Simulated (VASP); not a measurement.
# ZrPbO3 (P1) in VASP: single point with PBEsol

Aim: the single point of ZrPbO3 with PBEsol.

Everything below comes from runs of VASP 6.6.1. Logs are shortened: lines on timing, memory, paths and dates and some standing lists are left out, and cuts for length are marked.

## Step 1: The cell of the first run

The typed cell holds 5 atoms: a = 4.178 Å, b = 4.343 Å, c = 3.973 Å, α = 92.45°, β = 84.25°, γ = 87.91°.

## Step 2: Single point, PBEsol (atoms moved at random and the cell strained at random)

Input file INCAR:

```
PREC = Accurate ; ENCUT = 600
EDIFF = 1E-6 ; ISMEAR = 0
SIGMA = 0.05 ; LREAL = F
LASPH = T ; NELM = 120
ALGO = Normal ; ISIF = 2
LWAVE = F ; LCHARG = F
GGA = PS ; NBANDS = 30
GGA_COMPAT = F
```

Input file KPOINTS:

```
Automatic mesh
0
Gamma
  6 6 6
```

Input file POSCAR:

```
ZrPbO3
1.0
    4.1720392152      0.0800826435      0.2054085531
    0.0800826435      4.3414967968     -0.0907602591
    0.2054085531     -0.0907602591      3.9671164882
Zr Pb O
1 1 3
Direct
   -0.0485742505      0.0038741604      0.0151608535
    0.5032112586      0.5209265268      0.4967566504
    0.5151332785      0.0366675849     -0.0025137119
    0.0226779699     -0.0391093515      0.4868722343
    0.0075517434      0.4776410794      0.0037239737
```

Potentials or basis: VASP PAW PBE potentials, release 64 (Zr_sv, Pb_d, O).

Run with:

```bash
$ cat potpaw_PBE.64/Zr_sv/POTCAR potpaw_PBE.64/Pb_d/POTCAR potpaw_PBE.64/O/POTCAR > POTCAR
$ mpirun -np 1 vasp_std > vasp.out
```

OUTCAR:

```text
PREC = Accurate
   ENCUT = 600
   EDIFF = 1E-6
   ISMEAR = 0
   LREAL = F
   LASPH = T
   NELM = 120
   ISIF = 2
   GGA = PS

 ion  position               nearest neighbor table
   1  0.951  0.004  0.015-   3 1.83   4 1.94   5 2.08   4 2.09   5 2.29   3 2.36   2 3.29   2 3.39
                             2 3.50   2 3.58   2 3.70   2 3.77   2 3.80   2 3.86
   2  0.503  0.521  0.497-   5 2.72   4 2.72   5 2.76   3 2.82   3 2.94   4 2.94   3 2.96   5 3.00
                             3 3.05   1 3.29   1 3.39   1 3.50   1 3.58   1 3.70   1 3.77   1 3.80
   3  0.515  0.037  0.997-   1 1.83   1 2.36   2 2.82   2 2.94   2 2.96   2 3.05
   4  0.023  0.961  0.487-   1 1.94   1 2.09   2 2.72   2 2.94
   5  0.008  0.478  0.004-   1 2.08   1 2.29   2 2.72   2 2.76   2 3.00

  LATTYP: Found a triclinic cell.
 ALAT       =     5.9153592567
 B/A-ratio  =     0.7342214669
 C/A-ratio  =     1.0223367931
 COS(alpha) =     0.0028363862
 COS(beta)  =     0.5365376346
 COS(gamma) =     0.7084096716

  Lattice vectors:

 A1 = (  -4.0919565717,   4.2614141533,  -0.2961688122)
 A2 = (   0.0800826435,   4.3414967968,  -0.0907602591)
 A3 = (  -4.3774477683,   0.0106776156,  -4.1725250413)

Analysis of symmetry for initial positions (statically):
=====================================================================
 Subroutine PRICEL returns:
 Original cell was already a primitive cell.

 Routine SETGRP: Setting up the symmetry group for a
 triclinic supercell.

 Subroutine GETGRP returns: Found  1 space group operations
 (whereof  1 operations were pure point group operations)
 out of a pool of  2 trial point group operations.

The static configuration has the point symmetry C_1 .

Analysis of symmetry for dynamics (positions and initial velocities):
=====================================================================
 Subroutine PRICEL returns:
 Original cell was already a primitive cell.

 Routine SETGRP: Setting up the symmetry group for a
 triclinic supercell.

 Subroutine GETGRP returns: Found  1 space group operations
 (whereof  1 operations were pure point group operations)
 out of a pool of  2 trial point group operations.

The dynamic configuration has the point symmetry C_1 .

 Subroutine INISYM returns: Found  1 space group operations
 (whereof  1 operations are pure point group operations),
 and found     1 'primitive' translations

----------------------------------------------------------------------------------------

                                     Primitive cell

  volume of cell :      71.6100

  direct lattice vectors                    reciprocal lattice vectors
     4.172039215  0.080082643  0.205408553     0.240399226 -0.004696832 -0.012554797
     0.080082643  4.341496797 -0.090760259    -0.004696832  0.230537289  0.005517457
     0.205408553 -0.090760259  3.967116488    -0.012554797  0.005517457  0.252848544

  length of vectors
     4.177860352  4.343183751  3.973467419     0.240772654  0.230651131  0.253220164

  position of ions in fractional coordinates (direct lattice)
     0.951425749  0.003874160  0.015160853
     0.503211259  0.520926527  0.496756650
     0.515133279  0.036667585  0.997486288
     0.022677970  0.960890648  0.486872234
     0.007551743  0.477641079  0.003723974

  ion indices of the primitive-cell ions
   primitive index   ion index
                 1           1
                 2           2
                 3           3
                 4           4
                 5           5

----------------------------------------------------------------------------------------

 KPOINTS: Automatic mesh

Automatic generation of k-mesh.
 Grid dimensions read from file:
 generate k-points for:    6    6    6

 Generating k-lattice:

  Cartesian coordinates                     Fractional coordinates (reciprocal lattice)
     0.040066538 -0.000782805 -0.002092466     0.166666667 -0.000000000  0.000000000
    -0.000782805  0.038422881  0.000919576     0.000000000  0.166666667  0.000000000
    -0.002092466  0.000919576  0.042141424     0.000000000 -0.000000000  0.166666667

  Length of vectors
     0.040128776  0.038441855  0.042203361

  Shift w.r.t. Gamma in fractional coordinates (k-lattice)
     0.000000000  0.000000000  0.000000000

 Subroutine IBZKPT returns following result:
 ===========================================

 Found    112 irreducible k-points:

 Following reciprocal coordinates:
            Coordinates               Weight
  0.000000  0.000000  0.000000      1.000000
  0.166667  0.000000  0.000000      2.000000
  0.333333  0.000000  0.000000      2.000000
  0.500000  0.000000  0.000000      1.000000
  0.000000  0.166667 -0.000000      2.000000
  0.166667  0.166667  0.000000      2.000000
[... 16 lines left out ...]
  0.333333  0.000000  0.166667      2.000000
  0.500000  0.000000  0.166667      2.000000
 [... further k-points ...]
   k-points           NKPTS =    112   k-points in BZ     NKDIM =    112   number of bands    NBANDS=     30
   number of dos      NEDOS =    301   number of ions     NIONS =      5
   total plane-waves  NPLWV =  41472
   dimension x,y,z NGX =    36 NGY =   36 NGZ =   32
   dimension x,y,z NGXF=    72 NGYF=   72 NGZF=   64
   ions per type =               1   1   3
   NGX,Y,Z   is equivalent  to a cutoff of  14.33, 13.78, 13.39 a.u.
   NGXF,Y,Z  is equivalent  to a cutoff of  28.65, 27.56, 26.78 a.u.
 SYSTEM =  unknown system
   PREC   = accura    normal or accurate (medium, high low for compatibility)
   ISTART =      0    job   : 0-new  1-cont  2-samecut
   ICHARG =      2    charge: 1-file 2-atom 10-const
   ISPIN  =      1    spin polarized calculation?
   LNONCOLLINEAR =      F non collinear calculations
   LSORBIT =      F    spin-orbit coupling
   LASPH  =      T    aspherical Exc in radial PAW
   ENCUT  =  600.0 eV  44.10 Ry    6.64 a.u.   8.34  8.67  7.94*2*pi/ulx,y,z
   NELM   =    120;   NELMIN=  2; NELMDL= -5     # of ELM steps
   EDIFF  = 0.1E-05   stopping-criterion for ELM
   LREAL  =      F    real-space projection
   EDIFFG = 0.1E-04   stopping-criterion for IOM
   NSW    =      0    number of steps for IOM
   IBRION =     -1    ionic relax: 0-MD 1-quasi-New 2-CG
   NFREE  =      0    steps in history (QN), initial steepest desc. (CG)
   ISIF   =      2    stress and relaxation
   ISYM   =      2    0-nonsym 1-usesym 2-fastsym
   POTIM  = 0.5000    time-step for ionic-motion
   TEBEG  =    0.0;   TEEND  =   0.0 temperature during run
   PSTRESS=    0.0 pullay stress
   NELECT =      44.0000    total number of electrons
   NUPDOWN=      -1.0000    fix difference up-down
   EMIN   =  10.00;   EMAX   =-10.00  energy-range for DOS
   EFERMI =   0.00;   METHOD = LEGACY
   ISMEAR =     0;   SIGMA  =   0.05  broadening in eV -4-tet -1-fermi 0-gaus
   EFERMI_NEDOS =   21; number of points for ismear=-14 and -15
   IALGO  =     38    algorithm
   IMIX   =      4    mixing-type and parameters
     AMIX     =   0.40;   BMIX     =  1.00
     AMIX_MAG =   1.60;   BMIX_MAG =  1.00
  volume/ion in A,a.u.               =      14.32        96.65
  Fermi-wavevector in a.u.,A,eV,Ry     =   1.391771  2.630066 26.354854  1.937027
  Thomas-Fermi vector in A             =   2.515578
   LORBIT       =      0    0 simple, 1 ext, 2 COOP (PROOUT), +10 PAW based schemes
   GGA     = PS    functional components
   LHFCALC =     F    Hartree Fock is set to
   AEXX    =    0.0000 exact exchange contribution
   IVDW    =     0    specifies the selected vdW correction
   LEPSILON=     F    determine dielectric tensor
   LRPA    =     F    only Hartree local field effects (RPA)
 non-spin polarized calculation
 Gauss-broadening in eV      SIGMA  =   0.05
  energy-cutoff  :      600.00
  volume of cell :       71.61
 maximum number of plane-waves:      2410
 NGX is ok and might be reduce to    36
   NGX = 17   NGY = 17   NGZ = 15

 number of electron      43.9999997 magnetization

 Free energy of the ion-electron system (eV)
  ---------------------------------------------------
  ext. energy  EPLUGINS =         0.00000000
  ---------------------------------------------------
  free energy    TOTEN  =       -40.26846398 eV

  energy without entropy =      -40.26846398  energy(sigma->0) =      -40.26846398

 E-fermi :   5.8026     XC(G=0): -11.2078

 val. band max:        5.4791392566   @ k =   0.5000   0.0000   0.0000
 cond. band min:       7.2577840640   @ k =   0.0000  -0.0000   0.5000
 fundamental gap:      1.7786448074
 Fermi energy:         5.8026475481

 k-point     1 :       0.0000    0.0000    0.0000
  band No.  band energies     occupation
      1     -41.2433      2.00000
      2     -19.9261      2.00000
      3     -19.5650      2.00000
      4     -19.4458      2.00000
      5     -11.4463      2.00000
      6     -10.9054      2.00000
[... 22 lines left out ...]
     29      12.8341      0.00000
     30      13.7932      0.00000

 k-point     2 :       0.1667    0.0000    0.0000
  band No.  band energies     occupation
      1     -41.2424      2.00000
      2     -19.9893      2.00000
      3     -19.5637      2.00000
      4     -19.4448      2.00000
      5     -11.3454      2.00000
      6     -10.8535      2.00000
[... 22 lines left out ...]
     29      13.0186      0.00000
     30      14.5089      0.00000

 k-point     3 :       0.3333    0.0000    0.0000
  band No.  band energies     occupation
      1     -41.2405      2.00000
      2     -20.1108      2.00000
      3     -19.5609      2.00000
      4     -19.4424      2.00000
      5     -11.2078      2.00000
      6     -10.7151      2.00000
[... 22 lines left out ...]
     29      13.1800      0.00000
     30      15.4724      0.00000

 k-point     4 :       0.5000    0.0000    0.0000
  band No.  band energies     occupation
      1     -41.2396      2.00000
      2     -20.1693      2.00000
      3     -19.5595      2.00000
      4     -19.4411      2.00000
      5     -11.1588      2.00000
      6     -10.5980      2.00000
[... 616 lines left out ...]
     29      13.1197      0.00000
     30      15.0928      0.00000

 k-point    23 :       0.3333    0.0000    0.1667
  band No.  band energies     occupation
      1     -41.2387      2.00000
      2     -20.1092      2.00000
      3     -19.6676      2.00000
      4     -19.4382      2.00000
      5     -11.0039      2.00000
      6     -10.7692      2.00000
[... 22 lines left out ...]
     29      13.2547      0.00000
     30      15.8026      0.00000

 k-point    24 :       0.5000    0.0000    0.1667
  band No.  band energies     occupation
      1     -41.2378      2.00000
      2     -20.1670      2.00000
      3     -19.6672      2.00000
      4     -19.4369      2.00000
      5     -10.9369      2.00000
      6     -10.6905      2.00000
[... 22 lines left out ...]
     29      13.4282      0.00000
     30      16.1011      0.00000

 [... further k-points ...]

------------------------ aborting loop because EDIFF is reached ----------------------------------------

  FORCE on cell =-STRESS in cart. coord.  units (eV):
  Direction    XX          YY          ZZ          XY          YZ          ZX
  --------------------------------------------------------------------------------------
  -------------------------------------------------------------------------------------
  Total        4.7198937     -2.4693592      3.8653801     -1.1051687      1.0126186     -1.7519814
  in kB      105.6012819    -55.2485954     86.4826882    -24.7266648     22.6559812    -39.1982296
  external PRESSURE =      45.6117916 kB  Pullay stress =       0.0000000 kB

 VOLUME and BASIS-vectors are now :
 -----------------------------------------------------------------------------
  energy-cutoff  :      600.00
  volume of cell :       71.61
      direct lattice vectors                 reciprocal lattice vectors
     4.172039215  0.080082643  0.205408553     0.240399226 -0.004696832 -0.012554797
     0.080082643  4.341496797 -0.090760259    -0.004696832  0.230537289  0.005517457
     0.205408553 -0.090760259  3.967116488    -0.012554797  0.005517457  0.252848544

 POSITION                                       TOTAL-FORCE (eV/Angst)
 -----------------------------------------------------------------------------------
      3.97281      0.09164      0.25522         3.997249     -0.108112     -1.469474
      2.24317      2.25681      2.02678        -0.649587      0.035361      0.171536
      2.35698      0.10991      4.05963        -3.495932     -0.234926     -0.134202
      0.27157      4.12933      1.84893         0.356068     -0.608311      1.545547
      0.07052      2.07394     -0.02703        -0.207798      0.915988     -0.113407
 -----------------------------------------------------------------------------------
    total drift:                                0.000452      0.000140     -0.000141

  FREE ENERGIE OF THE ION-ELECTRON SYSTEM (eV)
  ---------------------------------------------------
  free  energy   TOTEN  =       -40.2684639842 eV

  energy  without entropy=      -40.2684639842  energy(sigma->0) =      -40.26846398
```

Wall time 3.4 min (1 thread of Oxide Virtual Turin-like, shared host); peak memory 0.37 GiB.

Results:

```
Free energy            : -40.2685 eV
Pressure               : 4.6 GPa
Largest force          : 4.260 eV/Å
Band gap on the k mesh : 1.78 eV (least direct gap 1.83 eV)
```

Forces on the atoms (eV/Å):
```
Zr   3.997 -0.108 -1.469
Pb  -0.650  0.035  0.172
O   -3.496 -0.235 -0.134
O    0.356 -0.608  1.546
O   -0.208  0.916 -0.113
```

Stress tensor (GPa, compression positive):
```
10.56 -2.47 -3.92
-2.47 -5.52  2.27
-3.92  2.27  8.65
```

Caveat: the cell differs from its parent crystal (atoms moved at random and the cell strained at random); the stress differs along the axes, from -6 to 11 GPa; the PAW data sets were made with another functional, which shifts forces and pressure a little; spin-orbit coupling is left out, which moves the levels of the heavy elements. A k mesh can miss the band edges.
